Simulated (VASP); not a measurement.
# VMo2S4 (C2/m) in VASP: single point with r2SCAN

Aim: the single point of VMo2S4 with r2SCAN.

Everything below comes from runs of VASP 6.6.1. Logs are shortened: lines on timing, memory, paths and dates and some standing lists are left out, and cuts for length are marked.

## (1) The cell of the first run

The structure is monoclinic, space group C2/m (No. 12). Conventional cell: a = 12.827 Å, b = 3.236 Å, c = 5.949 Å, α = 90.00°, β = 114.68°, γ = 90.00°. Within 3.7 Å of S (site symmetry m) lie 2 V at 2.40 Å and 3 Mo at 2.55 to 2.62 Å and 12 S at 3.24 to 3.67 Å. Within 3.1 Å of S (site symmetry m) lie 3 Mo at 2.38 to 2.39 Å and 1 V at 2.44 Å and 1 S at 3.03 Å. Within 3.3 Å of V (site symmetry 2/m) lie 6 S at 2.40 to 2.44 Å and 2 Mo at 3.02 Å and 2 V at 3.24 Å. Within 3.1 Å of Mo (site symmetry m) lie 6 S at 2.38 to 2.62 Å and 2 Mo at 2.84 Å and 1 V at 3.02 Å.

## (2) Single point, r2SCAN

POSCAR

```
VMo2S4
1.0
    6.4134743600     -1.6180000000      0.0000000000
    6.4134743600      1.6180000000      0.0000000000
   -2.4843052800      0.0000000000      5.4054443200
S V Mo
4 1 2
Direct
    0.6325000000      0.6325000000      0.9726000000
    0.3675000000      0.3675000000      0.0274000000
    0.1062000000      0.1062000000      0.4493000000
    0.8938000000      0.8938000000      0.5507000000
    0.0000000000      0.0000000000      0.0000000000
    0.7439000000      0.7439000000      0.6904000000
    0.2561000000      0.2561000000      0.3096000000
```

INCAR.step1

```
PREC = Accurate
ENCUT = 520
ISMEAR = -1
SIGMA = 0.03
LREAL = False
LASPH = True
NELM = 100
NBANDS = 42
GGA = PE
ALGO = Normal
EDIFF = 1E-4
LWAVE = True
LCHARG = False
```

INCAR.step2

```
PREC = Accurate
ENCUT = 520
EDIFF = 1E-6
ISMEAR = -1
SIGMA = 0.03
LREAL = False
LASPH = True
NELM = 100
ALGO = Normal
ISIF = 2
LWAVE = False
LCHARG = True
METAGGA = R2SCAN
LMIXTAU = True
LELF = True
LVHAR = True
NBANDS = 42
ISTART = 1
```

KPOINTS

```
Automatic mesh
0
Gamma
  5 5 3
```

Potentials or basis: VASP PAW PBE potentials, release 64 (S, V_sv, Mo_sv).

Started as:

```console
cat potpaw_PBE.64/S/POTCAR potpaw_PBE.64/V_sv/POTCAR potpaw_PBE.64/Mo_sv/POTCAR > POTCAR
cp INCAR.step1 INCAR
mpirun -np 1 vasp_std > vasp.out
cp INCAR.step2 INCAR
mpirun -np 1 vasp_std > vasp.out
```

OUTCAR:

```text
PREC = Accurate
   ENCUT = 520
   EDIFF = 1E-6
   ISMEAR = -1
   LREAL = False
   LASPH = True
   NELM = 100
   ISIF = 2
   METAGGA = R2SCAN
   ISTART = 1

 ion  position               nearest neighbor table
   1  0.633  0.633  0.973-   5 2.40   5 2.40   7 2.55   7 2.55   6 2.62
   2  0.367  0.367  0.027-   5 2.40   5 2.40   6 2.55   6 2.55   7 2.62
   3  0.106  0.106  0.449-   6 2.38   6 2.38   7 2.39   5 2.44
   4  0.894  0.894  0.551-   7 2.38   7 2.38   6 2.39   5 2.44
   5  0.000  0.000  0.000-   1 2.40   1 2.40   2 2.40   2 2.40   3 2.44   4 2.44   6 3.02   7 3.02

   6  0.744  0.744  0.690-   3 2.38   3 2.38   4 2.39   2 2.55   2 2.55   1 2.62   7 2.84   7 2.84
                             5 3.02
   7  0.256  0.256  0.310-   4 2.38   4 2.38   3 2.39   1 2.55   1 2.55   2 2.62   6 2.84   6 2.84
                             5 3.02

  LATTYP: Found a base centered monoclinic cell.
 ALAT       =    12.8269487200
 B/A-ratio  =     0.2522813547
 C/A-ratio  =     0.4637891779
 COS(beta)  =    -0.4176004840

  Lattice vectors:

 A1 = (   6.4134743600,  -1.6180000000,   0.0000000000)
 A2 = (   6.4134743600,   1.6180000000,   0.0000000000)
 A3 = (  -2.4843052800,   0.0000000000,   5.4054443200)

Analysis of symmetry for initial positions (statically):
=====================================================================
 Subroutine PRICEL returns:
 Original cell was already a primitive cell.

 Routine SETGRP: Setting up the symmetry group for a
 base centered monoclinic supercell.

 Subroutine GETGRP returns: Found  4 space group operations
 (whereof  4 operations were pure point group operations)
 out of a pool of  4 trial point group operations.

The static configuration has the point symmetry C_2h.

Analysis of symmetry for dynamics (positions and initial velocities):
=====================================================================
 Subroutine PRICEL returns:
 Original cell was already a primitive cell.

 Routine SETGRP: Setting up the symmetry group for a
 base centered monoclinic supercell.

 Subroutine GETGRP returns: Found  4 space group operations
 (whereof  4 operations were pure point group operations)
 out of a pool of  4 trial point group operations.

The dynamic configuration has the point symmetry C_2h.

 Subroutine INISYM returns: Found  4 space group operations
 (whereof  4 operations are pure point group operations),
 and found     1 'primitive' translations

----------------------------------------------------------------------------------------

                                     Primitive cell

  volume of cell :     112.1846

  direct lattice vectors                    reciprocal lattice vectors
     6.413474360 -1.618000000  0.000000000     0.077960864 -0.309023486  0.035830280
     6.413474360  1.618000000  0.000000000     0.077960864  0.309023486  0.035830280
    -2.484305280  0.000000000  5.405444320     0.000000000  0.000000000  0.184998668

  length of vectors
     6.614421922  6.614421922  5.949000002     0.320713611  0.320713611  0.184998668

  position of ions in fractional coordinates (direct lattice)
     0.632500000  0.632500000  0.972600000
     0.367500000  0.367500000  0.027400000
     0.106200000  0.106200000  0.449300000
     0.893800000  0.893800000  0.550700000
     0.000000000  0.000000000  0.000000000
     0.743900000  0.743900000  0.690400000
     0.256100000  0.256100000  0.309600000

  ion indices of the primitive-cell ions
   primitive index   ion index
                 1           1
                 2           2
                 3           3
                 4           4
                 5           5
                 6           6
                 7           7

----------------------------------------------------------------------------------------

 KPOINTS: Automatic mesh

Automatic generation of k-mesh.
 Grid dimensions read from file:
 generate k-points for:    5    5    3

 Generating k-lattice:

  Cartesian coordinates                     Fractional coordinates (reciprocal lattice)
     0.015592173 -0.061804697  0.007166056     0.200000000  0.000000000 -0.000000000
     0.015592173  0.061804697  0.007166056     0.000000000  0.200000000 -0.000000000
     0.000000000  0.000000000  0.061666223     0.000000000  0.000000000  0.333333333

  Length of vectors
     0.064142722  0.064142722  0.061666223

  Shift w.r.t. Gamma in fractional coordinates (k-lattice)
     0.000000000  0.000000000  0.000000000

 Subroutine IBZKPT returns following result:
 ===========================================

 Found     24 irreducible k-points:

 Following reciprocal coordinates:
            Coordinates               Weight
  0.000000  0.000000  0.000000      1.000000
  0.200000  0.000000 -0.000000      4.000000
  0.400000  0.000000  0.000000      4.000000
  0.200000  0.200000 -0.000000      2.000000
  0.400000  0.200000  0.000000      4.000000
 -0.400000  0.200000 -0.000000      4.000000
[... 16 lines left out ...]
 -0.200000 -0.400000  0.333333      4.000000
 -0.200000 -0.200000  0.333333      2.000000
   k-points           NKPTS =     24   k-points in BZ     NKDIM =     24   number of bands    NBANDS=     42
   number of dos      NEDOS =    301   number of ions     NIONS =      7
   total plane-waves  NPLWV = 120000
   dimension x,y,z NGX =    50 NGY =   50 NGZ =   48
   dimension x,y,z NGXF=   100 NGYF=  100 NGZF=   96
   ions per type =               4   1   2
   NGX,Y,Z   is equivalent  to a cutoff of  12.57, 12.57, 13.41 a.u.
   NGXF,Y,Z  is equivalent  to a cutoff of  25.13, 25.13, 26.83 a.u.
 SYSTEM =  unknown system
   PREC   = accura    normal or accurate (medium, high low for compatibility)
   ISTART =      1    job   : 0-new  1-cont  2-samecut
   ICHARG =      0    charge: 1-file 2-atom 10-const
   ISPIN  =      1    spin polarized calculation?
   LNONCOLLINEAR =      F non collinear calculations
   LSORBIT =      F    spin-orbit coupling
   LASPH  =      T    aspherical Exc in radial PAW
   ENCUT  =  520.0 eV  38.22 Ry    6.18 a.u.  12.30 12.30 11.06*2*pi/ulx,y,z
   NELM   =    100;   NELMIN=  2; NELMDL=  0     # of ELM steps
   EDIFF  = 0.1E-05   stopping-criterion for ELM
   LREAL  =      F    real-space projection
   EDIFFG = 0.1E-04   stopping-criterion for IOM
   NSW    =      0    number of steps for IOM
   IBRION =     -1    ionic relax: 0-MD 1-quasi-New 2-CG
   NFREE  =      0    steps in history (QN), initial steepest desc. (CG)
   ISIF   =      2    stress and relaxation
   ISYM   =      2    0-nonsym 1-usesym 2-fastsym
   POTIM  = 0.5000    time-step for ionic-motion
   TEBEG  =    0.0;   TEEND  =   0.0 temperature during run
   PSTRESS=    0.0 pullay stress
   NELECT =      65.0000    total number of electrons
   NUPDOWN=      -1.0000    fix difference up-down
   EMIN   =  10.00;   EMAX   =-10.00  energy-range for DOS
   EFERMI =   0.00;   METHOD = LEGACY
   ISMEAR =    -1;   SIGMA  =   0.03  broadening in eV -4-tet -1-fermi 0-gaus
   EFERMI_NEDOS =   21; number of points for ismear=-14 and -15
   IALGO  =     38    algorithm
   IMIX   =      4    mixing-type and parameters
     AMIX     =   0.40;   BMIX     =  1.00
     AMIX_MAG =   1.60;   BMIX_MAG =  1.00
  volume/ion in A,a.u.               =      16.03       108.15
  Fermi-wavevector in a.u.,A,eV,Ry     =   1.364797  2.579093 25.343191  1.862672
  Thomas-Fermi vector in A             =   2.491082
   LORBIT       =      0    0 simple, 1 ext, 2 COOP (PROOUT), +10 PAW based schemes
   METAGGA = R2SCAN    functional components
   LHFCALC =     F    Hartree Fock is set to
   AEXX    =    0.0000 exact exchange contribution
   IVDW    =     0    specifies the selected vdW correction
   LEPSILON=     F    determine dielectric tensor
   LRPA    =     F    only Hartree local field effects (RPA)
 non-spin polarized calculation
  energy-cutoff  :      520.00
  volume of cell :      112.18
 maximum number of plane-waves:      3039
 NGX is ok and might be reduce to    50
   NGX = 25   NGY = 25   NGZ = 23

 number of electron      64.9999995 magnetization

 Free energy of the ion-electron system (eV)
  ---------------------------------------------------
  ext. energy  EPLUGINS =         0.00000000
  ---------------------------------------------------
  free energy    TOTEN  =      -104.30526102 eV

  energy without entropy =     -104.28982401  energy(sigma->0) =     -104.29754251

 E-fermi :   9.3388     XC(G=0): -12.2820

 val. band max:        9.3295167638   @ k =  -0.2000   0.2000   0.0000
 cond. band min:       9.3490585714   @ k =   0.4000   0.4000   0.0000
 fundamental gap:      0.0195418076
 Fermi energy:         9.3388355853

 k-point     1 :       0.0000    0.0000    0.0000
  band No.  band energies     occupation
      1     -57.8244      2.00000
      2     -54.2238      2.00000
      3     -54.1406      2.00000
      4     -30.6709      2.00000
      5     -30.5686      2.00000
      6     -30.4949      2.00000
[... 34 lines left out ...]
     41      12.7619      0.00000
     42      12.7808      0.00000

 k-point     2 :       0.2000    0.0000   -0.0000
  band No.  band energies     occupation
      1     -57.8222      2.00000
      2     -54.2101      2.00000
      3     -54.1426      2.00000
      4     -30.6669      2.00000
      5     -30.5990      2.00000
      6     -30.4912      2.00000
[... 34 lines left out ...]
     41      12.3685      0.00000
     42      12.7033      0.00000

 k-point     3 :       0.4000    0.0000    0.0000
  band No.  band energies     occupation
      1     -57.8187      2.00000
      2     -54.1798      2.00000
      3     -54.1540      2.00000
      4     -30.6605      2.00000
      5     -30.6478      2.00000
      6     -30.4850      2.00000
[... 34 lines left out ...]
     41      12.8334      0.00000
     42      13.1470      0.00000

 k-point     4 :       0.2000    0.2000   -0.0000
  band No.  band energies     occupation
      1     -57.8244      2.00000
      2     -54.2238      2.00000
      3     -54.1405      2.00000
      4     -30.6707      2.00000
      5     -30.5686      2.00000
      6     -30.4950      2.00000
[... 844 lines left out ...]
     41      12.1652      0.00000
     42      12.5192      0.00000

 k-point    23 :      -0.2000   -0.4000    0.3333
  band No.  band energies     occupation
      1     -57.8222      2.00000
      2     -54.2095      2.00000
      3     -54.1432      2.00000
      4     -30.6669      2.00000
      5     -30.5990      2.00000
      6     -30.4912      2.00000
[... 34 lines left out ...]
     41      12.2990      0.00000
     42      12.8285      0.00000

 k-point    24 :      -0.2000   -0.2000    0.3333
  band No.  band energies     occupation
      1     -57.8244      2.00000
      2     -54.2231      2.00000
      3     -54.1413      2.00000
      4     -30.6708      2.00000
      5     -30.5686      2.00000
      6     -30.4950      2.00000
[... 34 lines left out ...]
     41      11.9921      0.00000
     42      12.9174      0.00000

------------------------ aborting loop because EDIFF is reached ----------------------------------------

  FORCE on cell =-STRESS in cart. coord.  units (eV):
  Direction    XX          YY          ZZ          XY          YZ          ZX
  --------------------------------------------------------------------------------------
  -------------------------------------------------------------------------------------
  Total       -1.2392722     -2.8541326     -0.4701428      0.0000000      0.0000000      1.0486942
  in kB      -17.6988080    -40.7616218     -6.7143981      0.0000000      0.0000000     14.9770464
  external PRESSURE =     -21.7249426 kB  Pullay stress =       0.0000000 kB

 VOLUME and BASIS-vectors are now :
 -----------------------------------------------------------------------------
  energy-cutoff  :      520.00
  volume of cell :      112.18
      direct lattice vectors                 reciprocal lattice vectors
     6.413474360 -1.618000000  0.000000000     0.077960864 -0.309023486  0.035830280
     6.413474360  1.618000000  0.000000000     0.077960864  0.309023486  0.035830280
    -2.484305280  0.000000000  5.405444320     0.000000000  0.000000000  0.184998668

 POSITION                                       TOTAL-FORCE (eV/Angst)
 -----------------------------------------------------------------------------------
      5.69681      0.00000      5.25734         0.154736      0.000000     -0.160386
      4.64583      0.00000      0.14811        -0.154736      0.000000      0.160386
      0.24602      0.00000      2.42867         0.321609      0.000000     -0.452245
     10.09662      0.00000      2.97678        -0.321609      0.000000      0.452245
      0.00000      0.00000      0.00000        -0.000000      0.000000      0.000000
      7.82680      0.00000      3.73192         0.066606      0.000000     -0.424919
      2.51584      0.00000      1.67353        -0.066606      0.000000      0.424919
 -----------------------------------------------------------------------------------
    total drift:                               -0.000000     -0.000000      0.000000

  FREE ENERGIE OF THE ION-ELECTRON SYSTEM (eV)
  ---------------------------------------------------
  free  energy   TOTEN  =      -104.3052610185 eV

  energy  without entropy=     -104.2898240054  energy(sigma->0) =     -104.29754251
```

Run time: 31 min. Hardware: 1 thread of AMD EPYC 7R13, shared host; peak memory 0.41 GiB.

What came out:

```yaml
Free_energy: -104.3053 eV
Pressure: -2.2 GPa
Largest_force: 0.555 eV/Å
Band_gap_on_the_k_mesh: zero (an odd number of electrons rules out a gap without spin polarisation)
```

Forces in eV/Å, atoms in the order of the input:
```
S    0.155  0.000 -0.160
S   -0.155  0.000  0.160
S    0.322  0.000 -0.452
S   -0.322  0.000  0.452
V    0.000  0.000  0.000
Mo   0.067  0.000 -0.425
Mo  -0.067  0.000  0.425
```

Stress tensor (GPa, compression positive):
```
-1.77  0.00  1.50
 0.00 -4.08  0.00
 1.50  0.00 -0.67
```

Caveat: the k points lie up to 0.40 Å⁻¹ apart, too coarse for converged energies and pressures of a metal; the PAW data sets were made with another functional, which shifts forces and pressure a little; the run has no spin polarisation. With open d or f shells a metallic result of r2SCAN can be an artefact of self-interaction; +U or a hybrid may open a gap.
